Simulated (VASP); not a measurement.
# SrIrO3 (Pm-3m) in VASP: further runs

SrIrO3 is run at these levels: PBEsol; tasks: single point.

Program: VASP 6.6.1. These are calculated values, not measurements. Logs are shortened: lines on timing, memory, paths and dates and some standing lists are left out, and cuts for length are marked.

## (1) The cell of the first run

The structure is cubic, space group Pm-3m (No. 221). The conventional cell has a = 4.076 Å, b = 4.076 Å, c = 4.076 Å, α = 90.00°, β = 90.00°, γ = 90.00°. Within 3.8 Å of Sr (site symmetry m-3m) lie 12 O at 2.88 Å and 8 Ir at 3.53 Å. Ir (site symmetry m-3m) has 6 O at 2.04 Å within 2.7 Å. O (site symmetry 4/mmm) has 2 Ir at 2.04 Å within 2.7 Å.

## (2) Single point, PBEsol

The input, INCAR:

```
SYSTEM = SrIrO3
PREC = Accurate ; ENCUT = 520
EDIFF = 1E-6 ; ISMEAR = 0
SIGMA = 0.05 ; LREAL = .False.
LASPH = .True. ; NELM = 80
ALGO = Normal ; ISIF = 2
LWAVE = .False. ; LCHARG = .False.
GGA = PS ; NBANDS = 26
```

The input, KPOINTS:

```
Automatic mesh
0
Gamma
  6 6 6
  0 0 0
```

The input, POSCAR:

```
SrIrO3
1.0
    4.0764610055      0.0000000000      0.0000000000
    0.0000000000      4.0764610055      0.0000000000
    0.0000000000      0.0000000000      4.0764610055
Sr Ir O
1 1 3
Direct
    0.0000000000      0.0000000000      0.0000000000
    0.5000000000      0.5000000000      0.5000000000
    0.5000000000      0.5000000000      0.0000000000
    0.5000000000      0.0000000000      0.5000000000
    0.0000000000      0.5000000000      0.5000000000
```

Potentials or basis: VASP PAW PBE potentials, release 64 (Sr_sv, Ir, O).

On the command line:

```bash
$ cat potpaw_PBE.64/Sr_sv/POTCAR potpaw_PBE.64/Ir/POTCAR potpaw_PBE.64/O/POTCAR > POTCAR
$ mpirun -np 1 vasp_std > vasp.out
```

OUTCAR:

```text
SYSTEM = SrIrO3
   PREC = Accurate
   ENCUT = 520
   EDIFF = 1E-6
   ISMEAR = 0
   LREAL = .False.
   LASPH = .True.
   NELM = 80
   ISIF = 2
   GGA = PS

 ion  position               nearest neighbor table
   1  0.000  0.000  0.000-   3 2.88   4 2.88   5 2.88   4 2.88   5 2.88   3 2.88   5 2.88   5 2.88
                             3 2.88   4 2.88   4 2.88   3 2.88   2 3.53   2 3.53   2 3.53   2 3.53
   2  0.500  0.500  0.500-   3 2.04   4 2.04   5 2.04   3 2.04   4 2.04   5 2.04   1 3.53   1 3.53
                             1 3.53   1 3.53   1 3.53   1 3.53   1 3.53   1 3.53
   3  0.500  0.500  0.000-   2 2.04   2 2.04   1 2.88   1 2.88   1 2.88   1 2.88
   4  0.500  0.000  0.500-   2 2.04   2 2.04   1 2.88   1 2.88   1 2.88   1 2.88
   5  0.000  0.500  0.500-   2 2.04   2 2.04   1 2.88   1 2.88   1 2.88   1 2.88

  LATTYP: Found a simple cubic cell.
 ALAT       =     4.0764610055

  Lattice vectors:

 A1 = (   4.0764610055,   0.0000000000,   0.0000000000)
 A2 = (   0.0000000000,   4.0764610055,   0.0000000000)
 A3 = (   0.0000000000,   0.0000000000,   4.0764610055)

Analysis of symmetry for initial positions (statically):
=====================================================================
 Subroutine PRICEL returns:
 Original cell was already a primitive cell.

 Routine SETGRP: Setting up the symmetry group for a
 simple cubic supercell.

 Subroutine GETGRP returns: Found 48 space group operations
[... 9 lines left out ...]

 Routine SETGRP: Setting up the symmetry group for a
 simple cubic supercell.

 Subroutine GETGRP returns: Found 48 space group operations
[... 11 lines left out ...]
                                     Primitive cell

  volume of cell :      67.7407

  direct lattice vectors                    reciprocal lattice vectors
     4.076461005  0.000000000  0.000000000     0.245310822  0.000000000  0.000000000
     0.000000000  4.076461005  0.000000000     0.000000000  0.245310822  0.000000000
     0.000000000  0.000000000  4.076461005     0.000000000  0.000000000  0.245310822

  length of vectors
     4.076461005  4.076461005  4.076461005     0.245310822  0.245310822  0.245310822

  position of ions in fractional coordinates (direct lattice)
     0.000000000  0.000000000  0.000000000
     0.500000000  0.500000000  0.500000000
     0.500000000  0.500000000  0.000000000
     0.500000000  0.000000000  0.500000000
     0.000000000  0.500000000  0.500000000

  ion indices of the primitive-cell ions
   primitive index   ion index
[... 69 lines left out ...]
   LASPH  =      T    aspherical Exc in radial PAW
   ENCUT  =  520.0 eV  38.22 Ry    6.18 a.u.   7.58  7.58  7.58*2*pi/ulx,y,z
   NELM   =     80;   NELMIN=  2; NELMDL= -5     # of ELM steps
   EDIFF  = 0.1E-05   stopping-criterion for ELM
   LREAL  =      F    real-space projection
   EDIFFG = 0.1E-04   stopping-criterion for IOM
   NSW    =      0    number of steps for IOM
   IBRION =     -1    ionic relax: 0-MD 1-quasi-New 2-CG
   NFREE  =      0    steps in history (QN), initial steepest desc. (CG)
   ISIF   =      2    stress and relaxation
   ISYM   =      2    0-nonsym 1-usesym 2-fastsym
   POTIM  = 0.5000    time-step for ionic-motion
   TEBEG  =    0.0;   TEEND  =   0.0 temperature during run
   PSTRESS=    0.0 pullay stress
   NELECT =      37.0000    total number of electrons
   NUPDOWN=      -1.0000    fix difference up-down
   EMIN   =  10.00;   EMAX   =-10.00  energy-range for DOS
   EFERMI =   0.00;   METHOD = LEGACY
   ISMEAR =     0;   SIGMA  =   0.05  broadening in eV -4-tet -1-fermi 0-gaus
   EFERMI_NEDOS =   21; number of points for ismear=-14 and -15
   IALGO  =     38    algorithm
   IMIX   =      4    mixing-type and parameters
     AMIX     =   0.40;   BMIX     =  1.00
     AMIX_MAG =   1.60;   BMIX_MAG =  1.00
  volume/ion in A,a.u.               =      13.55        91.43
  Fermi-wavevector in a.u.,A,eV,Ry     =   1.338214  2.528857 24.365527  1.790816
  Thomas-Fermi vector in A             =   2.466702
   LORBIT       =      0    0 simple, 1 ext, 2 COOP (PROOUT), +10 PAW based schemes
   GGA     = PS    functional components
   LHFCALC =     F    Hartree Fock is set to
   AEXX    =    0.0000 exact exchange contribution
   IVDW    =     0    specifies the selected vdW correction
   LEPSILON=     F    determine dielectric tensor
   LRPA    =     F    only Hartree local field effects (RPA)
 non-spin polarized calculation
 Gauss-broadening in eV      SIGMA  =   0.05
  energy-cutoff  :      520.00
  volume of cell :       67.74
 maximum number of plane-waves:      1856
   NGX = 15   NGY = 15   NGZ = 15

 number of electron      36.9999977 magnetization

 Free energy of the ion-electron system (eV)
  ---------------------------------------------------
  ext. energy  EPLUGINS =         0.00000000
  ---------------------------------------------------
  free energy    TOTEN  =       -34.69938788 eV

  energy without entropy =      -34.68702729  energy(sigma->0) =      -34.69320759

 E-fermi :   4.3741     XC(G=0): -11.1838

 val. band max:        4.3708113760   @ k =   0.3333   0.3333   0.3333
 cond. band min:       4.3757527885   @ k =   0.5000   0.1667   0.1667
 fundamental gap:      0.0049414125
 Fermi energy:         4.3740532423

 k-point     1 :       0.0000    0.0000    0.0000
  band No.  band energies     occupation
      1     -30.0670      2.00000
      2     -14.7586      2.00000
      3     -13.8149      2.00000
      4     -13.8149      2.00000
      5     -12.0418      2.00000
      6     -12.0418      2.00000
[... 569 lines left out ...]
     25      11.8834      0.00000
     26      11.9896      0.00000

------------------------ aborting loop because EDIFF is reached ----------------------------------------

  FORCE on cell =-STRESS in cart. coord.  units (eV):
  Direction    XX          YY          ZZ          XY          YZ          ZX
  --------------------------------------------------------------------------------------
  -------------------------------------------------------------------------------------
  Total       -6.0642801     -6.0642801     -6.0642801     -0.0000000     -0.0000000      0.0000000
  in kB     -143.4299875   -143.4299875   -143.4299875     -0.0000000     -0.0000000      0.0000000
  external PRESSURE =    -143.4299875 kB  Pullay stress =       0.0000000 kB

 VOLUME and BASIS-vectors are now :
 -----------------------------------------------------------------------------
  energy-cutoff  :      520.00
  volume of cell :       67.74
      direct lattice vectors                 reciprocal lattice vectors
     4.076461005  0.000000000  0.000000000     0.245310822  0.000000000  0.000000000
     0.000000000  4.076461005  0.000000000     0.000000000  0.245310822  0.000000000
     0.000000000  0.000000000  4.076461005     0.000000000  0.000000000  0.245310822

 POSITION                                       TOTAL-FORCE (eV/Angst)
 -----------------------------------------------------------------------------------
      0.00000      0.00000      0.00000         0.000000      0.000000      0.000000
      2.03823      2.03823      2.03823         0.000000      0.000000      0.000000
      2.03823      2.03823      0.00000         0.000000      0.000000      0.000000
      2.03823      0.00000      2.03823         0.000000      0.000000      0.000000
      0.00000      2.03823      2.03823         0.000000      0.000000      0.000000
 -----------------------------------------------------------------------------------
    total drift:                                0.000000      0.000000     -0.000000

  FREE ENERGIE OF THE ION-ELECTRON SYSTEM (eV)
  ---------------------------------------------------
  free  energy   TOTEN  =       -34.6993878827 eV

  energy  without entropy=      -34.6870272894  energy(sigma->0) =      -34.69320759
```

stdout:

```text
POSCAR found type information on POSCAR SrIrO
 POSCAR found :  3 types and       5 ions
 scaLAPACK will be used
 -----------------------------------------------------------------------------
|                                                                             |
|                                                                             |
|     You enforced a specific xc type in the INCAR file but a different       |
|     I HOPE YOU KNOW WHAT YOU ARE DOING!                                     |
|                                                                             |
 -----------------------------------------------------------------------------

 LDA part: xc-table for (Slater+PW92), standard interpolation
 POSCAR, INCAR and KPOINTS ok, starting setup
 FFT: planning ... GRIDC
 FFT: planning ... GRID_SOFT
 FFT: planning ... GRID
 WAVECAR not read
 entering main loop
```

Wall time 24 s (1 thread of Intel Xeon Platinum 8488C (Sapphire Rapids), shared host); peak memory 0.18 GiB.

Results:

```yaml
Free_energy: -34.6994 eV
Pressure: -14.3 GPa
```

Caveat: the PAW data sets were made with another functional, which shifts forces and pressure a little; spin-orbit coupling is left out, which moves the levels of the heavy elements; an odd number of electrons without spin polarisation forces a metal; a magnetic or distorted state may lie lower.

## (3) Single point, PBEsol

This run uses another cell than the first one, of 12.53 Å³/atom, 0.925 times its volume.

The input, INCAR:

```
PREC = Accurate
ENCUT = 600
EDIFF = 1E-6
ISMEAR = 0
SIGMA = 0.05
LREAL = F
LASPH = T
NELM = 120
ALGO = Normal
ISIF = 2
LWAVE = F
LCHARG = F
GGA = PS
NBANDS = 30
GGA_COMPAT = F
```

The input, KPOINTS:

```
Automatic mesh
0
Gamma
  6 6 6
```

POSCAR, as its differences from that of step 2:

```diff
@@ -2,5 +2,5 @@
 1.0
-    4.0764610055      0.0000000000      0.0000000000
-    0.0000000000      4.0764610055      0.0000000000
-    0.0000000000      0.0000000000      4.0764610055
+    3.9712146546      0.0000000000      0.0000000000
+    0.0000000000      3.9712146546      0.0000000000
+    0.0000000000      0.0000000000      3.9712146546
 Sr Ir O
```

Potentials or basis: VASP PAW PBE potentials, release 64 (Sr_sv, Ir_sv_GW, O).

On the command line:

```bash
$ cat potpaw_PBE.64/Sr_sv/POTCAR potpaw_PBE.64/Ir_sv_GW/POTCAR potpaw_PBE.64/O/POTCAR > POTCAR
$ mpirun -np 1 vasp_std > vasp.out
```

It took 36 s on 1 thread of Intel Xeon Platinum 8488C (Sapphire Rapids), shared host; peak memory 0.21 GiB.

The run converged. Its results:

```yaml
Free_energy: -35.7051 eV
Pressure: -4.3 GPa
```

Levels at points of the mesh, in eV from the Fermi level:
| k point | band 19 | band 20 | band 21 | band 22 | band 23 | band 24 | band 25 | band 26 | band 27 | band 28 |
| --- | --- | --- | --- | --- | --- | --- | --- | --- | --- | --- |
| (0.00, 0.00, 0.00) | -3.13 | -3.13 | -2.75 | -2.75 | -2.75 | -0.32 | -0.32 | 3.40 | 3.52 | 3.52 |
| (0.50, 0.00, 0.00) | -3.24 | -3.11 | -3.11 | -0.31 | -0.05 | -0.05 | 2.43 | 5.30 | 5.33 | 6.06 |
| (0.50, 0.50, 0.00) | -3.57 | -2.07 | -0.13 | -0.13 | 0.31 | 0.90 | 5.80 | 6.00 | 6.26 | 7.53 |
| (0.50, 0.50, 0.50) | -1.99 | -1.99 | 0.64 | 0.64 | 0.64 | 4.76 | 4.76 | 4.76 | 6.00 | 6.00 |

Caveat: the PAW data sets were made with another functional, which shifts forces and pressure a little; spin-orbit coupling is left out, which moves the levels of the heavy elements; an odd number of electrons without spin polarisation forces a metal; a magnetic or distorted state may lie lower.

[end of part 1 of 2]
